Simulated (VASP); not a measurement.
# What goes wrong when the modes of LuH2 are computed with a bad input, part 2 of 2

Aim: see how common mistakes in a phonon run show up, on LuH2. The starting structure is a measured crystal structure from the Crystallography Open Database.

VASP 6.6.1.

Results so far: reference T2g 1247.7 cm⁻¹; finite displacements, else as the reference T2g 1247.9 cm⁻¹; a k mesh far too coarse T2g 1268.4 cm⁻¹.

### Step 5. Modes with a cutoff far too low

Level of this step: LDA, 4f electrons in the core; plane waves and PAW (Lu_3, H) (VASP).

A slip made on purpose: a cutoff far too low. Against step 2 the input has ENCUT = 140 (also changed: NELM).

File INCAR:

```
SYSTEM = LuH2
PREC = Accurate
ENCUT = 140
EDIFF = 1E-08
NELM = 60
ISMEAR = 1
SIGMA = 0.15
LREAL = .FALSE.
ALGO = Normal
GGA = CA
NBANDS = 11
LORBIT = 11
LWAVE = .FALSE.
LCHARG = .FALSE.
KPAR = 2
IBRION = 8
ISIF = 2
```

File POSCAR:

```
LuH2
1.0
    0.0000000000      2.4588198361      2.4588198361
    2.4588198361      0.0000000000      2.4588198361
    2.4588198361      2.4588198361      0.0000000000
Lu H
1 2
Direct
    0.0000000000      0.0000000000      0.0000000000
    0.7500000000      0.7500000000      0.7500000000
    0.2500000000      0.2500000000      0.2500000000
```

File KPOINTS:

```
Automatic mesh
0
Gamma
12 12 12
0 0 0
```

PAW data sets: Lu_3 and H (PBE family, release 64).

The run is started by

```
$ mpirun -np 2 vasp_std
```

The program printed:

```text
[... set-up lines as in an earlier step ...]
 entering main loop
       N       E                     dE             d eps       ncg     rms          rms(c)
DAV:   1     0.110220278025E+01    0.11022E+01   -0.30701E+03  2532   0.541E+02
DAV:   2    -0.138426245867E+02   -0.14945E+02   -0.14462E+02  2547   0.166E+02
DAV:   3    -0.140190428736E+02   -0.17642E+00   -0.17634E+00  2258   0.130E+01
DAV:   4    -0.140198642764E+02   -0.82140E-03   -0.82126E-03  2359   0.606E-01
[...]
DAV:  13    -0.137269016895E+02    0.63676E-07   -0.21442E-09  1190   0.579E-04    0.159E-03
DAV:  14    -0.137269016574E+02    0.32097E-07   -0.46920E-09  1075   0.919E-04    0.860E-05
DAV:  15    -0.137269016579E+02   -0.44133E-09   -0.15233E-09  1032   0.553E-04
   1 F= -.13726902E+02 E0= -.13726995E+02  d E =0.279829E-03
 Linear response reoptimize wavefunctions to high precision
DAV:   1    -0.137269016558E+02    0.20751E-08   -0.16629E-09  2077   0.511E-04
DAV:   2    -0.137269016558E+02   -0.46271E-10   -0.70348E-11  1020   0.638E-05
 Linear response DOF=           2
 Linear response progress:
[...]
RMM:  12    -0.874540761073E-01   -0.58161E-07   -0.15560E-08  9688   0.138E-04    0.245E-06
RMM:  13    -0.874540892683E-01   -0.13161E-07   -0.84245E-09  9429   0.953E-05    0.132E-06
RMM:  14    -0.874540882668E-01    0.10015E-08   -0.49332E-09  9459   0.746E-05    0.898E-07
 first order change of Fermi-energy   0.10803E-03
 force on displaced ion       1 direction 1 :  -7.687   0.000   0.000
 Linear response progress:
  Degree of freedom:   2/  2
       N       E                     dE             d eps       ncg     rms          rms(c)
RMM:   1    -0.127691630588E-01   -0.12769E-01    0.78109E-03  9564   0.258E+00
RMM:   2    -0.125699103379E-01    0.19925E-03   -0.15407E-03 14030   0.356E-01    0.162E-01
RMM:   3    -0.127839757051E-01   -0.21407E-03   -0.36078E-04 15430   0.105E-01    0.961E-02
RMM:   4    -0.132026934070E-01   -0.41872E-03   -0.68681E-05 15049   0.647E-02    0.644E-03
[...]
RMM:  10    -0.132201070366E-01   -0.44999E-07   -0.45435E-10 16155   0.919E-05    0.148E-05
RMM:  11    -0.132200786308E-01    0.28406E-07   -0.47050E-10 16438   0.367E-05    0.757E-06
RMM:  12    -0.132200779114E-01    0.71936E-09   -0.46865E-10 16590   0.203E-05    0.341E-07
 first order change of Fermi-energy  -0.77086E-05
 force on displaced ion       2 direction 1 :  -4.620  -0.000  -0.000
 Linear response finished
```

Run time: 6.6 s. Hardware: 2 MPI ranks of Intel Xeon 6975P-C (Granite Rapids), shared host; peak memory 0.26 GiB; 12 s of CPU time.

OUTCAR, selected parts (step 5):

```text
  Total       -1.2322754     -1.2322754     -1.2322754      0.0000000      0.0000000     -0.0000000
  in kB      -66.4061381    -66.4061381    -66.4061381      0.0000000      0.0000000     -0.0000000
  external PRESSURE =     -66.4061381 kB  Pullay stress =       0.0000000 kB

 POSITION                                       TOTAL-FORCE (eV/Angst)
 -----------------------------------------------------------------------------------
      0.00000      0.00000      0.00000        -0.000000      0.000000     -0.000000
      3.68823      3.68823      3.68823         0.000000     -0.000000      0.000000
      1.22941      1.22941      1.22941         0.000000      0.000000     -0.000000
 -----------------------------------------------------------------------------------
    total drift:                               -0.000000     -0.000000     -0.000000

[... 1 part as in an earlier step ...]

[... 1 further part left out ...]
```

With a cutoff far too low the modes are T2g 1211.4, T1u 1028.3 cm⁻¹; the largest shift is -36.3 cm⁻¹, in T2g, from the reference.

### Step 6. Modes with a loose electronic threshold

A slip made on purpose: a loose electronic threshold. Against step 2 the input has EDIFF = 1E-04, IBRION = 6, NFREE = 2 and POTIM = 0.015 (also changed: NELM and NSW).

INCAR, as its differences from that of step 5:

```diff
@@ -2,4 +2,4 @@
 PREC = Accurate
-ENCUT = 140
-EDIFF = 1E-08
+ENCUT = 450
+EDIFF = 1E-04
 NELM = 60
@@ -15,3 +15,6 @@
 KPAR = 2
-IBRION = 8
+IBRION = 6
+NFREE = 2
+POTIM = 0.015
+NSW = 1
 ISIF = 2
```

POSCAR is that of step 5.

KPOINTS is that of step 5.

The run is started by

```
$ mpirun -np 2 vasp_std
```

The program printed:

```text
[... set-up lines as in an earlier step ...]
 entering main loop
       N       E                     dE             d eps       ncg     rms          rms(c)
[... 4 cycles as in an earlier step ...]
DAV:   5    -0.145638842993E+02   -0.66689E-05   -0.66647E-05  2188   0.699E-02    0.271E+01
DAV:   6    -0.141426035168E+02    0.42128E+00   -0.35868E-01  2572   0.907E+00    0.170E+01
DAV:   7    -0.140518206952E+02    0.90783E-01   -0.54755E-01  2573   0.109E+01    0.174E+00
DAV:   8    -0.140377257833E+02    0.14095E-01   -0.56642E-02  2607   0.378E+00    0.144E-01
DAV:   9    -0.140375644109E+02    0.16137E-03   -0.20206E-03  2543   0.560E-01    0.712E-02
DAV:  10    -0.140375539906E+02    0.10420E-04   -0.83353E-05  1090   0.161E-01
   1 F= -.14037554E+02 E0= -.14037651E+02  d E =0.291385E-03
[...]
2 F= -.14036665E+02 E0= -.14036762E+02  d E =0.290696E-03
[...]
3 F= -.14036667E+02 E0= -.14036764E+02  d E =0.290697E-03
[...]
4 F= -.14037010E+02 E0= -.14037109E+02  d E =0.297286E-03
[...]
5 F= -.14037012E+02 E0= -.14037111E+02  d E =0.297239E-03
 Finite differences progress:
  Degree of freedom:   2/  2
  Displacement:        2/  2
  Total:               4/  4
```

Run time: 12 s. Hardware: 2 MPI ranks; peak memory 0.46 GiB.

Parts of OUTCAR (step 6):

```text
  Total       -0.0014699     -0.0003800     -0.0003800      0.0000000     -0.0679933      0.0000000
  in kB       -0.0792116     -0.0204786     -0.0204786      0.0000000     -3.6640947      0.0000000
  external PRESSURE =      -0.0400563 kB  Pullay stress =       0.0000000 kB

 POSITION                                       TOTAL-FORCE (eV/Angst)
 -----------------------------------------------------------------------------------
      0.00000      0.00000      0.00000        -0.058304     -0.000000     -0.000000
      3.67323      3.68823      3.68823         0.072433     -0.000000     -0.000000
      1.22941      1.22941      1.22941        -0.014129      0.000000      0.000000
 -----------------------------------------------------------------------------------
    total drift:                               -0.000433      0.000000      0.000000

  FREE ENERGIE OF THE ION-ELECTRON SYSTEM (eV)
  ---------------------------------------------------
  free  energy   TOTEN  =       -14.0370121955 eV

  energy  without entropy=      -14.0373094347  energy(sigma->0) =      -14.03711128

[... 2 parts as in an earlier step ...]

[... 1 further part left out ...]
[key lines of the parts left out:]
E-fermi :   3.0367
```

With a loose electronic threshold the modes are T2g 1242.3, T1u 1030.9 cm⁻¹; the largest shift is -9.5 cm⁻¹, in T1u, from finite displacements, else as the reference.

### Step 7. Modes with one-sided displacements

A slip made on purpose: one-sided displacements. Against step 2 the input has IBRION = 6, NFREE = 1 and POTIM = 0.015 (also changed: NELM and NSW).

INCAR, as its differences from that of step 6:

```diff
@@ -3,3 +3,3 @@
 ENCUT = 450
-EDIFF = 1E-04
+EDIFF = 1E-08
 NELM = 60
@@ -16,3 +16,3 @@
 IBRION = 6
-NFREE = 2
+NFREE = 1
 POTIM = 0.015
```

POSCAR is that of step 6.

KPOINTS is that of step 6.

The run is started by

```
$ mpirun -np 2 vasp_std
```

The program printed:

```text
[... set-up lines as in an earlier step ...]
 entering main loop
       N       E                     dE             d eps       ncg     rms          rms(c)
[... 13 cycles as in an earlier step ...]
   1 F= -.14037556E+02 E0= -.14037653E+02  d E =0.290392E-03
 Found     2 degrees of freedom:
 Finite differences POTIM= 0.01500 DOF=   2
[...]
N       E                     dE             d eps       ncg     rms          rms(c)
[... 6 cycles as in an earlier step ...]
   2 F= -.14036669E+02 E0= -.14036766E+02  d E =0.290682E-03
 Finite differences progress:
  Degree of freedom:   1/  2
  Displacement:        1/  1
  Total:               1/  2
[...]
N       E                     dE             d eps       ncg     rms          rms(c)
DAV:   1    -0.140359683476E+02    0.70039E-03   -0.57242E-01  9127   0.219E+01    0.267E-01
DAV:   2    -0.140370600171E+02   -0.10917E-02   -0.12431E-02  9553   0.107E+00    0.152E-01
DAV:   3    -0.140370125112E+02    0.47506E-04   -0.18516E-04  9315   0.287E-01    0.102E-02
DAV:   4    -0.140370125566E+02   -0.45461E-07   -0.59574E-06  9120   0.501E-02    0.575E-03
DAV:   5    -0.140370123769E+02    0.17966E-06   -0.72816E-07  9927   0.413E-02    0.150E-03
DAV:   6    -0.140370123767E+02    0.24158E-09   -0.32419E-08  8126   0.442E-03
   3 F= -.14037012E+02 E0= -.14037112E+02  d E =0.297403E-03
 Finite differences progress:
  Degree of freedom:   2/  2
  Displacement:        1/  1
  Total:               2/  2
```

It took 12 s on 2 MPI ranks; peak memory 0.39 GiB; 23 s of CPU time.

OUTCAR, selected parts (step 7):

```text
  Total       -0.0014006     -0.0004671     -0.0004671      0.0000000      0.0650634      0.0000000
  in kB       -0.0754783     -0.0251704     -0.0251704      0.0000000      3.5062041      0.0000000
  external PRESSURE =      -0.0419397 kB  Pullay stress =       0.0000000 kB

 POSITION                                       TOTAL-FORCE (eV/Angst)
 -----------------------------------------------------------------------------------
      0.00000      0.00000      0.00000         0.059091      0.000000      0.000000
      3.70323      3.68823      3.68823        -0.072511      0.000000      0.000000
      1.22941      1.22941      1.22941         0.013420      0.000000      0.000000
 -----------------------------------------------------------------------------------
    total drift:                                0.000045     -0.000000     -0.000000

  FREE ENERGIE OF THE ION-ELECTRON SYSTEM (eV)
  ---------------------------------------------------
  free  energy   TOTEN  =       -14.0370123767 eV

  energy  without entropy=      -14.0373097799  energy(sigma->0) =      -14.03711151

[... 2 parts as in an earlier step ...]

[... 1 further part left out ...]
[key lines of the parts left out:]
E-fermi :   3.0367
```

With one-sided displacements the modes are T2g 1248.1, T1u 1040.9 cm⁻¹; the largest shift is +0.5 cm⁻¹, in T1u, from finite displacements, else as the reference.

### Step 8. Comparison

```tsv
run	T2g	T1u	method	core minutes
reference	1247.7	1040.7	perturbation theory	0.9
finite displacements, else as the reference	1247.9	1040.4	finite displacements	0.66
a k mesh far too coarse	1268.4	294.8	perturbation theory	0.0867
a cutoff far too low	1211.4	1028.3	perturbation theory	0.22
a loose electronic threshold	1242.3	1030.9	finite displacements	0.413
one-sided displacements	1248.1	1040.9	finite displacements	0.393
```

Modes are in cm⁻¹, degenerate ones as one, matched between runs by symmetry and order. A number in brackets counts the listed modes of one symmetry from the lowest. The symmetry labels come from an automatic analysis and can be wrong where levels nearly coincide. Core minutes are wall time times ranks of the run shown, on a shared host.

### Step 9. What came out

```json
{"T2g, reference": "1247.7 cm⁻¹", "T1u, reference": "1040.7 cm⁻¹", "T2g, finite displacements, else as the reference": "1247.9 cm⁻¹", "T1u, finite displacements, else as the reference": "1040.4 cm⁻¹", "T2g, a k mesh far too coarse": "1268.4 cm⁻¹", "T1u, a k mesh far too coarse": "294.8 cm⁻¹", "T2g, a cutoff far too low": "1211.4 cm⁻¹", "T1u, a cutoff far too low": "1028.3 cm⁻¹", "T2g, a loose electronic threshold": "1242.3 cm⁻¹", "T1u, a loose electronic threshold": "1030.9 cm⁻¹", "T2g, one-sided displacements": "1248.1 cm⁻¹", "T1u, one-sided displacements": "1040.9 cm⁻¹"}
```

**Reading.** Finished, but with signs in the output that stand out against the reference: a k mesh far too coarse, with modes off by up to -746 cm⁻¹, in T1u (signs: a pressure of 7.2 GPa on the undisplaced cell); a cutoff far too low, with modes off by up to -36 cm⁻¹, in T2g (signs: a pressure of -6.6 GPa on the undisplaced cell). Finished, and of the signs looked for here (warnings, stress, forces, entropy, moments, translations away from zero, imaginary modes) none stands out against the reference by the marks set here, though the list of modes is off: a loose electronic threshold, with modes off by up to -10 cm⁻¹, in T1u. Little came of one-sided displacements in this material. Runs with finite displacements are held against the sound run of that kind. Further runs on this material are not shown.

[Lines on the potential files, build, host, timing and source positions are cut from VASP's logs without a mark.]

[Logs are printed without paths, hosts, clocks, repeated set-up lines and the standing remarks that a program may print on its own settings, such as how far it seeks lower states.]

[Hosts, paths, dates, database ids (printed as entryN), source tags and the programs' standing remarks are cut or masked in the printed files.]
